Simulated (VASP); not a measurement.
# NbB2 (P6/mmm) in VASP: further runs, part 2 of 2

VASP 6.6.1.

**3. Relaxation of cell and atoms, PBEsol (cell and atoms relaxed tightly for phonons)**

File INCAR:

```
ALGO = Normal
EDIFF = 1E-6
EDIFFG = -0.001
ENCUT = 600
GGA = PS
IBRION = 2
ISIF = 3
ISMEAR = 1
LASPH = True
LCHARG = False
LREAL = False
LWAVE = False
NELM = 100
NSW = 80
PREC = Accurate
SIGMA = 0.2
```

File KPOINTS:

```
k-points
0
Gamma
  18 18 16
```

File POSCAR:

```
NbB2
1.0
    3.0973897592      0.0000000000      0.0000000000
   -1.5486948796      2.6824182169      0.0000000000
    0.0000000000      0.0000000000      3.2910311268
Nb B
1 2
Direct
    0.0000000000      0.0000000000      0.0000000000
    0.3333333333      0.6666666667      0.5000000000
    0.6666666667      0.3333333333      0.5000000000
```

Potentials or basis: VASP PAW PBE potentials, release 64 (Nb_sv, B).

On the command line:

```
cat potpaw_PBE.64/Nb_sv/POTCAR potpaw_PBE.64/B/POTCAR > POTCAR
mpirun -np 1 vasp_std > vasp.out
```

OUTCAR:

```text
EDIFF = 1E-6
   EDIFFG = -0.001
   ENCUT = 600
   GGA = PS
   IBRION = 2
   ISIF = 3
   ISMEAR = 1
   LASPH = True
   LREAL = False
   NELM = 100
   NSW = 80
   PREC = Accurate

 ion  position               nearest neighbor table
   1  0.000  0.000  0.000-   2 2.43   3 2.43   2 2.43   3 2.43   3 2.43   3 2.43   2 2.43   2 2.43
                             3 2.43   3 2.43   2 2.43   2 2.43
   2  0.333  0.667  0.500-   3 1.79   3 1.79   3 1.79   1 2.43   1 2.43   1 2.43   1 2.43   1 2.43
                             1 2.43
   3  0.667  0.333  0.500-   2 1.79   2 1.79   2 1.79   1 2.43   1 2.43   1 2.43   1 2.43   1 2.43
                             1 2.43

  LATTYP: Found a hexagonal cell.
 ALAT       =     3.0973897592
 C/A-ratio  =     1.0625175979

  Lattice vectors:

 A1 = (   3.0973897592,   0.0000000000,   0.0000000000)
 A2 = (  -1.5486948796,   2.6824182169,   0.0000000000)
 A3 = (   0.0000000000,   0.0000000000,   3.2910311268)

Analysis of symmetry for initial positions (statically):
=====================================================================
 Subroutine PRICEL returns:
 Original cell was already a primitive cell.

 Routine SETGRP: Setting up the symmetry group for a
 hexagonal supercell.

 Subroutine GETGRP returns: Found 24 space group operations
 (whereof 24 operations were pure point group operations)
 out of a pool of 24 trial point group operations.

The static configuration has the point symmetry D_6h.

Analysis of symmetry for dynamics (positions and initial velocities):
=====================================================================
 Subroutine PRICEL returns:
 Original cell was already a primitive cell.

 Routine SETGRP: Setting up the symmetry group for a
 hexagonal supercell.

 Subroutine GETGRP returns: Found 24 space group operations
 (whereof 24 operations were pure point group operations)
 out of a pool of 24 trial point group operations.

The dynamic configuration has the point symmetry D_6h.

 Subroutine INISYM returns: Found 24 space group operations
 (whereof 24 operations are pure point group operations),
 and found     1 'primitive' translations

----------------------------------------------------------------------------------------

                                     Primitive cell

  volume of cell :      27.3435

  direct lattice vectors                    reciprocal lattice vectors
     3.097389759  0.000000000  0.000000000     0.322852491  0.186398973  0.000000000
    -1.548694880  2.682418217  0.000000000     0.000000000  0.372797945  0.000000000
     0.000000000  0.000000000  3.291031127     0.000000000  0.000000000  0.303856136

  length of vectors
     3.097389759  3.097389759  3.291031127     0.372797945  0.372797945  0.303856136

  position of ions in fractional coordinates (direct lattice)
     0.000000000  0.000000000  0.000000000
     0.333333333  0.666666667  0.500000000
     0.666666667  0.333333333  0.500000000

  ion indices of the primitive-cell ions
   primitive index   ion index
                 1           1
                 2           2
                 3           3

----------------------------------------------------------------------------------------

 KPOINTS: k-points

Automatic generation of k-mesh.
 Grid dimensions read from file:
[... 70 lines left out ...]
   NFREE  =      1    steps in history (QN), initial steepest desc. (CG)
   ISIF   =      3    stress and relaxation
   ISYM   =      2    0-nonsym 1-usesym 2-fastsym
   POTIM  = 0.5000    time-step for ionic-motion
   TEBEG  =    0.0;   TEEND  =   0.0 temperature during run
   PSTRESS=    0.0 pullay stress
   NELECT =      19.0000    total number of electrons
   NUPDOWN=      -1.0000    fix difference up-down
   EMIN   =  10.00;   EMAX   =-10.00  energy-range for DOS
   EFERMI =   0.00;   METHOD = LEGACY
   ISMEAR =     1;   SIGMA  =   0.20  broadening in eV -4-tet -1-fermi 0-gaus
   EFERMI_NEDOS =   21; number of points for ismear=-14 and -15
   IALGO  =     38    algorithm
   IMIX   =      4    mixing-type and parameters
     AMIX     =   0.40;   BMIX     =  1.00
     AMIX_MAG =   1.60;   BMIX_MAG =  1.00
  volume/ion in A,a.u.               =       9.11        61.51
  Fermi-wavevector in a.u.,A,eV,Ry     =   1.450022  2.740144 28.607116  2.102564
  Thomas-Fermi vector in A             =   2.567682
   LORBIT       =      0    0 simple, 1 ext, 2 COOP (PROOUT), +10 PAW based schemes
   GGA     = PS    functional components
   LHFCALC =     F    Hartree Fock is set to
   AEXX    =    0.0000 exact exchange contribution
   IVDW    =     0    specifies the selected vdW correction
   LEPSILON=     F    determine dielectric tensor
   LRPA    =     F    only Hartree local field effects (RPA)
 conjugate gradient relaxation of ions
 non-spin polarized calculation
 Methfessel and Paxton  Order N= 1 SIGMA  =   0.20
  energy-cutoff  :      600.00
  volume of cell :       27.34
 maximum number of plane-waves:       931
 NGX is ok and might be reduce to    28
   NGX = 13   NGY = 13   NGZ = 13

--------------------------------------- Ionic step        1  -------------------------------------------

 number of electron      19.0000001 magnetization

 Free energy of the ion-electron system (eV)
  ---------------------------------------------------
  ext. energy  EPLUGINS =         0.00000000
  ---------------------------------------------------
  free energy    TOTEN  =       -27.40768010 eV

  energy without entropy =      -27.40821632  energy(sigma->0) =      -27.40785884

------------------------ aborting loop because EDIFF is reached ----------------------------------------

  FORCE on cell =-STRESS in cart. coord.  units (eV):
  Direction    XX          YY          ZZ          XY          YZ          ZX
  --------------------------------------------------------------------------------------
  -------------------------------------------------------------------------------------
  Total       -0.1031734     -0.1031734     -0.1617482     -0.0000000      0.0000000      0.0000000
  in kB       -6.0453851     -6.0453851     -9.4775400     -0.0000000      0.0000000      0.0000000
  external PRESSURE =      -7.1894367 kB  Pullay stress =       0.0000000 kB
[... 92 lines left out ...]
  FREE ENERGIE OF THE ION-ELECTRON SYSTEM (eV)
  ---------------------------------------------------
  free  energy   TOTEN  =       -27.4078575197 eV

  energy  without entropy=      -27.4083762115  energy(sigma->0) =      -27.40803042

[... ionic steps 4 to 10 ...]

--------------------------------------- Ionic step       11  -------------------------------------------

 number of electron      19.0000001 magnetization

------------------------ aborting loop because EDIFF is reached ----------------------------------------
[... 69 lines left out ...]
--------------------------------------- Ionic step       13  -------------------------------------------

 number of electron      19.0000001 magnetization

 Free energy of the ion-electron system (eV)
  ---------------------------------------------------
  ext. energy  EPLUGINS =         0.00000000
  ---------------------------------------------------
  free energy    TOTEN  =       -27.40786979 eV

  energy without entropy =      -27.40836124  energy(sigma->0) =      -27.40803361

 E-fermi :  12.6860     XC(G=0): -13.2423

 val. band max:       12.6814245486   @ k =   0.3333   0.3333   0.0000
 cond. band min:      12.6905823492   @ k =   0.1111   0.0000   0.5000
 fundamental gap:      0.0091578005
 Fermi energy:        12.6860344377

 k-point     1 :       0.0000    0.0000    0.0000
  band No.  band energies     occupation
      1     -42.9883      2.00000
      2     -19.1984      2.00000
      3     -18.7478      2.00000
      4     -18.7478      2.00000
      5      -1.7105      2.00000
      6       8.2231      2.00000
      7       8.2231      2.00000
      8       8.2875      2.00000
      9       9.5523      2.00000
     10      13.9232     -0.00000
     11      13.9232     -0.00000
     12      15.8995     -0.00000
     13      15.8995     -0.00000
[... 354 lines left out ...]
  band No.  band energies     occupation
      1     -42.8961      2.00000
      2     -19.4692      2.00000
      3     -19.0648      2.00000
      4     -18.9789      2.00000
      5       1.7808      2.00000
      6       3.3836      2.00000
      7       6.8397      2.00000
      8       7.6160      2.00000
      9       9.6553      2.00000
     10      11.6554      2.00000
     11      14.1879     -0.00000
     12      15.6527     -0.00000
     13      16.1514     -0.00000

 [... further k-points ...]
[... 5 lines left out ...]
  --------------------------------------------------------------------------------------
  -------------------------------------------------------------------------------------
  Total       -0.0023383     -0.0023383     -0.0016864      0.0000000      0.0000000      0.0000000
  in kB       -0.1373519     -0.1373519     -0.0990592      0.0000000      0.0000000      0.0000000
  external PRESSURE =      -0.1245877 kB  Pullay stress =       0.0000000 kB
[... 18 lines left out ...]
  FREE ENERGIE OF THE ION-ELECTRON SYSTEM (eV)
  ---------------------------------------------------
  free  energy   TOTEN  =       -27.4078697891 eV

  energy  without entropy=      -27.4083612422  energy(sigma->0) =      -27.40803361

 reached required accuracy - stopping structural energy minimisation
```

CONTCAR:

```text
NbB2
   1.00000000000000
     3.0961121216383320    0.0000000000000000    0.0000000000000000
    -1.5480560608191660    2.6813117503147526    0.0000000000000000
    -0.0000000000000000   -0.0000000000000000    3.2855880677939218
  Nb              B
     1     2
Direct
     0.0000000000000000    0.0000000000000000    0.0000000000000000
     0.3333333332999970    0.6666666667000030    0.5000000000000000
     0.6666666667000030    0.3333333332999970    0.5000000000000000

  0.00000000E+00  0.00000000E+00  0.00000000E+00
  0.00000000E+00  0.00000000E+00  0.00000000E+00
  0.00000000E+00  0.00000000E+00  0.00000000E+00
```

Wall time 5.6 min (1 thread of Intel Xeon 6975P-C (Granite Rapids), shared host); peak memory 0.29 GiB.

Results:

| Property | Result |
| --- | --- |
| Free energy | -27.4079 eV |
| Relaxed volume | 9.09 Å³/atom |
| Relaxed cell | a = 3.096 Å, b = 3.096 Å, c = 3.286 Å, α = 90.00°, β = 90.00°, γ = 120.00° |
| Space group after relaxing (to 0.05 Å) | P6/mmm (No. 191) |
| Energy gained by relaxing | 0.1 meV/atom |
| Ionic steps | 13 |
| Pressure after relaxing | 0.0 GPa |
| Band gap on the k mesh | none (metal or under the smearing width) |

The path:
| step | energy change (eV) | largest force (eV/Å) | pressure (GPa) | volume (Å³) |
| --- | --- | --- | --- | --- |
| 1 | 0.0000 | 0.0000 | -0.72 | 27.34 |
| 2 | 0.0001 | 0.0000 | 1.01 | 27.18 |
| 3 | -0.0002 | 0.0000 | 0.05 | 27.27 |
| 4 | -0.0002 | 0.0000 | 0.05 | 27.27 |
| 5 | -0.0001 | 0.0000 | -0.38 | 27.31 |
| 6 | -0.0002 | 0.0000 | -0.02 | 27.28 |
| 7 | -0.0002 | 0.0000 | -0.03 | 27.28 |
| 8 | -0.0002 | 0.0000 | -0.04 | 27.28 |
| 9 | -0.0002 | 0.0000 | 0.04 | 27.27 |
| 10 | -0.0002 | 0.0000 | 0.03 | 27.27 |
| 11 | -0.0002 | 0.0000 | 0.04 | 27.27 |
| 12 | -0.0002 | 0.0000 | 0.01 | 27.28 |
| 13 | -0.0002 | 0.0000 | -0.01 | 27.28 |

Final structure:
```
CELL_PARAMETERS angstrom
3.09611 0.00000 0.00000
-1.54806 2.68131 0.00000
0.00000 0.00000 3.28559
ATOMIC_POSITIONS crystal
Nb 0.00000 0.00000 0.00000
B 0.33333 0.66667 0.50000
B 0.66667 0.33333 0.50000
```

Caveat: the PAW data sets were made with another functional, which shifts forces and pressure a little.
